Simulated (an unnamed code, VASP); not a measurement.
**Cross-check of ZrO2 between VASP and the unnamed code**

Wanted: the spread between two codes on one cell, functional and k mesh. The cell is taken from a series of runs on this material, whose earlier steps may have relaxed, scaled, displaced or heated it; both programs get it as it stands.

Calculated with the unnamed code; plane waves, with VASP 6.6.1 beside it; PBEsol.

### Step 1. Set-up

The structure is orthorhombic, space group Pnma (No. 62). Conventional cell: a = 7.646 Å, b = 3.425 Å, c = 5.394 Å, α = 90.00°, β = 90.00°, γ = 90.00°. Nearest to Zr lie 7 O at 2.06 to 2.23 Å. O has 4 Zr at 2.15 to 2.23 Å nearest. Nearest to O lie 3 Zr at 2.06 to 2.11 Å. Farther neighbours and most contacts between anions are not listed.

As a file:

```xyz
12
Lattice="7.6455 0.0000 0.0000 0.0000 3.4249 0.0000 0.0000 0.0000 5.3940" Properties=species:S:1:pos:R:3 pbc="T T T"
Zr    6.3466    0.8562    0.7729
Zr    2.5238    0.8562    1.9242
Zr    5.1217    2.5687    3.4699
Zr    1.2990    2.5687    4.6212
O     0.8406    0.8562    0.5872
O     2.7311    2.5687    0.7041
O     6.5539    2.5687    1.9929
O     4.6634    0.8562    2.1098
O     2.9822    2.5687    3.2842
O     1.0916    0.8562    3.4012
O     4.9144    0.8562    4.6899
O     6.8049    2.5687    4.8069
```

### Step 2. VASP: relaxation of cell and atoms, PBEsol

The relaxed volume is the usual yardstick between codes: in a stiff, nearly cubic crystal its relative difference is about their pressure difference at one cell divided by the bulk modulus.

Lines of VASP's logs that name or quote its potential files are left out.

Contents of INCAR:

```
SYSTEM = ZrO2
PREC = Accurate
ENCUT = 600
EDIFF = 1E-07
NELM = 120
ISMEAR = 0
SIGMA = 0.01
LREAL = .FALSE.
ALGO = Normal
GGA = PS
NBANDS = 60
LASPH = .TRUE.
LORBIT = 11
LWAVE = .FALSE.
LCHARG = .FALSE.
ISIF = 3
IBRION = 2
NSW = 80
EDIFFG = -0.005
GGA_COMPAT = .FALSE.
NELMIN = 4
EFERMI = MIDGAP
KPAR = 2
```

Contents of POSCAR:

```
ZrO2
1.0
    7.6455230000      0.0000000000      0.0000000000
    0.0000000000      3.4249110000      0.0000000000
    0.0000000000      0.0000000000      5.3940370000
Zr O
4 8
Direct
    0.8301024011      0.2500000730      0.1432796994
    0.3301023357      0.2500000730      0.3567202079
    0.6698976643      0.7500002190      0.6432797921
    0.1698975989      0.7500002190      0.8567201152
    0.1099456505      0.2500000730      0.1088552044
    0.3572213438      0.7500002190      0.1305411884
    0.8572212784      0.7500002190      0.3694587190
    0.6099457159      0.2500000730      0.3911447029
    0.3900544149      0.7500002190      0.6088551117
    0.1427787216      0.2500000730      0.6305410957
    0.6427787870      0.2500000730      0.8694588116
    0.8900543495      0.7500002190      0.8911447956
```

Contents of KPOINTS:

```
Automatic mesh
0
Gamma
4 6 4
0 0 0
```

PAW data sets: Zr_sv and O (PBE family, release 64).

Command:

```console
$ mpirun -np 2 vasp_std
```

Numbers of over 12 decimals in the logs are rounded to 6 here.

The program printed:

```text
[banner, memory and clock lines left out]
running    2 mpi-ranks, on    1 nodes
 distrk:  each k-point on    1 cores,    2 groups
 distr:  one band on    1 cores,    1 groups

 POSCAR found type information on POSCAR ZrO
 POSCAR found :  2 types and      12 ions
|                                                                             |
|               ----> ADVICE to this user running VASP <----                  |
|                                                                             |
|     You enforced a specific xc type in the INCAR file but a different       |
|     [... a line on the potential file left out ...]
|     I HOPE YOU KNOW WHAT YOU ARE DOING!                                     |
|                                                                             |

 LDA part: xc-table for (Slater+PW92), standard interpolation
 POSCAR, INCAR and KPOINTS ok, starting setup
 FFT: planning ... GRIDC
 FFT: planning ... GRID_SOFT
 FFT: planning ... GRID
 WAVECAR not read
 entering main loop
       N       E                     dE             d eps       ncg     rms          rms(c)
DAV:   1     0.102485682653E+04    0.10249E+04   -0.58140E+04  4320   0.182E+03
DAV:   2    -0.503509579344E+02   -0.10752E+04   -0.10346E+04  5152   0.487E+02
DAV:   3    -0.135532285399E+03   -0.85181E+02   -0.84673E+02  5728   0.131E+02
DAV:   4    -0.141529660832E+03   -0.59974E+01   -0.59912E+01  6984   0.276E+01
DAV:   5    -0.141802425757E+03   -0.27276E+00   -0.27274E+00  5632   0.441E+00    0.543E+01
DAV:   6    -0.120136936264E+03    0.21665E+02   -0.11442E+02  5564   0.478E+01    0.237E+01
DAV:   7    -0.120070863035E+03    0.66073E-01   -0.86132E+00  5936   0.121E+01    0.131E+01
DAV:   8    -0.120012950064E+03    0.57913E-01   -0.76917E-01  5284   0.440E+00    0.127E+00
DAV:   9    -0.120008192965E+03    0.47571E-02   -0.13319E-01  5400   0.147E+00    0.886E-01
DAV:  10    -0.120009819479E+03   -0.16265E-02   -0.39165E-02  5264   0.110E+00    0.371E-01
DAV:  11    -0.120009121249E+03    0.69823E-03   -0.51186E-03  4976   0.377E-01    0.446E-02
DAV:  12    -0.120009180187E+03   -0.58938E-04   -0.44484E-04  5924   0.914E-02    0.576E-02
DAV:  13    -0.120009181057E+03   -0.86921E-06   -0.48748E-05  5752   0.370E-02    0.200E-02
DAV:  14    -0.120009178946E+03    0.21107E-05   -0.39760E-05  4904   0.295E-02    0.132E-02
DAV:  15    -0.120009179239E+03   -0.29319E-06   -0.32514E-06  5240   0.891E-03    0.342E-03
DAV:  16    -0.120009179215E+03    0.24347E-07   -0.38311E-07  4100   0.301E-03
   1 F= -.12000918E+03 E0= -.12000918E+03  d E =-.120009E+03
[...]
2 F= -.12000898E+03 E0= -.12000898E+03  d E =0.198721E-03
[...]
3 F= -.12000943E+03 E0= -.12000943E+03  d E =-.245963E-03
[...]
4 F= -.12000948E+03 E0= -.12000948E+03  d E =-.513772E-04
[...]
5 F= -.12000948E+03 E0= -.12000948E+03  d E =-.558821E-04
[...]
6 F= -.12000950E+03 E0= -.12000950E+03  d E =-.147787E-04
[...]
7 F= -.12000951E+03 E0= -.12000951E+03  d E =-.252055E-04
 curvature:  -1.75 expect dE=-0.293E-04 dE for cont linesearch -0.540E-09
 trial: gam= 0.78704 g(F)=  0.108E-04 g(S)=  0.590E-05 ort = 0.858E-07 (trialstep = 0.100E+01)
 search vector abs. value=  0.317E-04
 bond charge predicted
       N       E                     dE             d eps       ncg     rms          rms(c)
DAV:   1    -0.120009511652E+03   -0.54109E-05   -0.79211E-03  4336   0.450E-01    0.302E-02
DAV:   2    -0.120009520316E+03   -0.86646E-05   -0.13512E-04  4932   0.581E-02    0.140E-02
DAV:   3    -0.120009519187E+03    0.11293E-05   -0.65019E-06  6096   0.129E-02    0.300E-03
DAV:   4    -0.120009518992E+03    0.19487E-06   -0.99790E-07  5600   0.437E-03    0.157E-03
DAV:   5    -0.120009518799E+03    0.19303E-06   -0.90826E-08  2604   0.153E-03    0.768E-04
DAV:   6    -0.120009518643E+03    0.15584E-06   -0.36948E-08  2488   0.105E-03    0.328E-04
DAV:   7    -0.120009518569E+03    0.74564E-07   -0.23702E-08  2388   0.647E-04
   8 F= -.12000952E+03 E0= -.12000952E+03  d E =-.123030E-04
 trial-energy change:   -0.000012  1 .order   -0.000012   -0.000017   -0.000008
 step:   1.8209(harm=  1.8209)  dis= 0.00070  next Energy=  -120.009522 (dE=-0.153E-04)
 reached required accuracy - stopping structural energy minimisation
```

From OUTCAR (step 2):

```text
ion  position               nearest neighbor table
   1  0.830  0.250  0.143-  11 2.06   7 2.11   7 2.11   5 2.15   8 2.15  12 2.23  12 2.23   3 3.42
                             3 3.42   3 3.42   3 3.42   4 3.47   4 3.47
   2  0.330  0.250  0.357-  10 2.06   6 2.11   6 2.11   8 2.15   5 2.15   9 2.23   9 2.23   4 3.42
                             4 3.42   4 3.42   4 3.42   3 3.47   3 3.47
   3  0.670  0.750  0.643-   7 2.06  11 2.11  11 2.11   9 2.15  12 2.15   8 2.23   8 2.23   1 3.42
                             1 3.42   1 3.42   1 3.42   2 3.47   2 3.47
   4  0.170  0.750  0.857-   6 2.06  10 2.11  10 2.11  12 2.15   9 2.15   5 2.23   5 2.23   2 3.42
                             2 3.42   2 3.42   2 3.42   1 3.47   1 3.47
   5  0.110  0.250  0.109-   1 2.15   2 2.15   4 2.23   4 2.23
   6  0.357  0.750  0.131-   4 2.06   2 2.11   2 2.11
   7  0.857  0.750  0.369-   3 2.06   1 2.11   1 2.11
   8  0.610  0.250  0.391-   2 2.15   1 2.15   3 2.23   3 2.23
   9  0.390  0.750  0.609-   3 2.15   4 2.15   2 2.23   2 2.23
  10  0.143  0.250  0.631-   2 2.06   4 2.11   4 2.11
  11  0.643  0.250  0.869-   1 2.06   3 2.11   3 2.11
  12  0.890  0.750  0.891-   4 2.15   3 2.15   1 2.23   1 2.23

  LATTYP: Found a simple orthorhombic cell.
 ALAT       =     3.4249110000
 B/A-ratio  =     1.5749422394
 C/A-ratio  =     2.2323274970

 Subroutine GETGRP returns: Found  8 space group operations
 (whereof  2 operations were pure point group operations)

The static configuration has the point symmetry S_2 .
 The point group associated with its full space group is D_2h.

 Found     36 irreducible k-points:

   k-points           NKPTS =     36   k-points in BZ     NKDIM =     36   number of bands    NBANDS=     60

   dimension x,y,z NGX =    64 NGY =   28 NGZ =   48
   dimension x,y,z NGXF=   128 NGYF=   56 NGZF=   96

   ENCUT  =  600.0 eV  44.10 Ry    6.64 a.u.  15.27  6.84 10.77*2*pi/ulx,y,z

   NELECT =      96.0000    total number of electrons

 k-points in reciprocal lattice and weights: Automatic mesh
   0.00000000  0.00000000  0.00000000       0.010
   0.25000000  0.00000000  0.00000000       0.021
   0.50000000  0.00000000  0.00000000       0.010
   0.00000000  0.16666667  0.00000000       0.021
   0.25000000  0.16666667  0.00000000       0.042
   0.50000000  0.16666667  0.00000000       0.021
   0.00000000  0.33333333  0.00000000       0.021
   0.25000000  0.33333333  0.00000000       0.042
   0.50000000  0.33333333  0.00000000       0.021
[...]
0.25000000  0.50000000  0.50000000       0.021
   0.50000000  0.50000000  0.50000000       0.010

 average (electrostatic) potential at core
       1 -76.3713       2 -76.3712       3 -76.3712       4 -76.3712       5 -67.8138
       6 -67.6483       7 -67.6483       8 -67.8138       9 -67.8138      10 -67.6483
      11 -67.6483      12 -67.8139

 E-fermi :   7.5508

 k-point     1 :       0.0000    0.0000    0.0000
  band No.  band energies     occupation
    ...
     44       4.9108      2.00000
     45       4.9149      2.00000
     46       4.9372      2.00000
     47       4.9631      2.00000
     48       5.2394      2.00000
     49       9.6286      0.00000
     50      10.0579      0.00000
     51      10.1232      0.00000
     52      10.3386      0.00000
     53      10.4023      0.00000
    ...

 k-point     2 :       0.2500    0.0000    0.0000
  band No.  band energies     occupation
    ...
     44       4.7913      2.00000
     45       4.8257      2.00000
     46       4.9619      2.00000
     47       5.0047      2.00000
     48       5.1905      2.00000
     49       9.7363      0.00000
     50      10.0763      0.00000
     51      10.2620      0.00000
     52      10.3183      0.00000
     53      10.3336      0.00000
    ...

 k-point     3 :       0.5000    0.0000    0.0000
  band No.  band energies     occupation
    ...
     44       4.8345      2.00000
     45       4.8855      2.00000
     46       4.8855      2.00000
     47       5.0935      2.00000
     48       5.0935      2.00000
     49      10.0185      0.00000
     50      10.0185      0.00000
     51      10.2119      0.00000
     52      10.2119      0.00000
     53      10.4454      0.00000
    ...

  Total       -0.0040686     -0.0366205     -0.0028793      0.0000000      0.0000000      0.0000000
  in kB       -0.0461091     -0.4150146     -0.0326308      0.0000000      0.0000000      0.0000000
  external PRESSURE =      -0.1645848 kB  Pullay stress =       0.0000000 kB

  energy-cutoff  :      600.00
  volume of cell :      141.37
      direct lattice vectors                 reciprocal lattice vectors
     7.643580166  0.000000000  0.000000000     0.130828745  0.000000000  0.000000000
     0.000000000  3.427237390 -0.000000000     0.000000000  0.291780197 -0.000000000
     0.000000000  0.000000000  5.396721036     0.000000000  0.000000000  0.185297701

 POSITION                                       TOTAL-FORCE (eV/Angst)
 -----------------------------------------------------------------------------------
      6.34605      0.85681      0.77463         0.000314     -0.000000      0.001362
      2.52426      0.85681      1.92373         0.000314      0.000000     -0.001362
      5.11932      2.57043      3.47299        -0.000314      0.000000      0.001362
      1.29753      2.57043      4.62209        -0.000314      0.000000     -0.001362
      0.84155      0.85681      0.58628        -0.002154      0.000000     -0.003367
      2.73247      2.57043      0.70394        -0.000920     -0.000000     -0.002754
      6.55426      2.57043      1.99442        -0.000920      0.000000      0.002754
      4.66335      0.85681      2.11208        -0.002154      0.000000      0.003367
      2.98024      2.57043      3.28464         0.002154     -0.000000     -0.003367
      1.08932      0.85681      3.40230         0.000920      0.000000     -0.002754
      4.91111      0.85681      4.69278         0.000920      0.000000      0.002754
      6.80203      2.57043      4.81044         0.002154     -0.000000      0.003367
 -----------------------------------------------------------------------------------
    total drift:                               -0.005560      0.003247      0.001290

  FREE ENERGIE OF THE ION-ELECTRON SYSTEM (eV)
  ---------------------------------------------------
  free  energy   TOTEN  =      -120.0095185688 eV

  energy  without entropy=     -120.0095185688  energy(sigma->0) =     -120.00951857

 reached required accuracy - stopping structural energy minimisation

 total charge
# of ion       s       p       d       tot
------------------------------------------
    1        2.185   6.060   1.434   9.679
    2        2.185   6.060   1.434   9.679
    3        2.185   6.060   1.434   9.679
    4        2.185   6.060   1.434   9.679
    5        1.553   3.522   0.000   5.074
    6        1.560   3.503   0.000   5.064
    7        1.560   3.503   0.000   5.064
    8        1.553   3.522   0.000   5.074
    9        1.553   3.522   0.000   5.074
   10        1.560   3.503   0.000   5.064
   11        1.560   3.503   0.000   5.064
   12        1.553   3.522   0.000   5.074
--------------------------------------------------
tot         21.190  52.341   5.738  79.268

[... 3 further parts left out ...]
```

CONTCAR:

```
ZrO2
   1.00000000000000
     7.6435801661355995    0.0000000000000000    0.0000000000000000
     0.0000000000000000    3.4272373902938775   -0.0000000000000000
     0.0000000000000000    0.0000000000000000    5.3967210363574498
  Zr              O
     4     8
Direct
     0.8302458481013850    0.2500000730000025    0.1435373738127624
     0.3302457827013832    0.2500000730000025    0.3564625334872318
     0.6697542172986168    0.7500002190000004    0.6435374665127682
     0.1697541518986150    0.7500002190000004    0.8564624407872330
     0.1100995335910560    0.2500000730000025    0.1086371028016705
     0.3574852490184581    0.7500002190000004    0.1304387382036660
     0.8574851836184562    0.7500002190000004    0.3695611691963370
     0.6100995989910507    0.2500000730000025    0.3913628044983307
     0.3899005318089458    0.7500002190000004    0.6086370101016717
     0.1425148163815439    0.2500000730000025    0.6304386455036672
     0.6425148817815386    0.2500000730000025    0.8695612617963340
     0.8899004664089440    0.7500002190000004    0.8913628971983295
```

The gap is read on the k-mesh alone, so it is an upper bound where the band edges lie off the mesh. The PAW data sets were made with PBE, which is usual practice but a small mismatch for other functionals. The run keeps the 8 symmetry operations of its start, so it cannot find a distortion of lower symmetry.

(Part 1 of 2 ends here.)

[Lines on the potential files, build, host, timing and source positions are cut from VASP's logs without a mark.]

[Logs are printed without paths, hosts, clocks, repeated set-up lines and the standing remarks that a program may print on its own settings, such as how far it seeks lower states.]

[Hosts, paths, dates, database ids (printed as entryN), source tags and the programs' standing remarks are cut or masked in the printed files.]

[VASP runs that did not converge can be left out without a line of their own.]
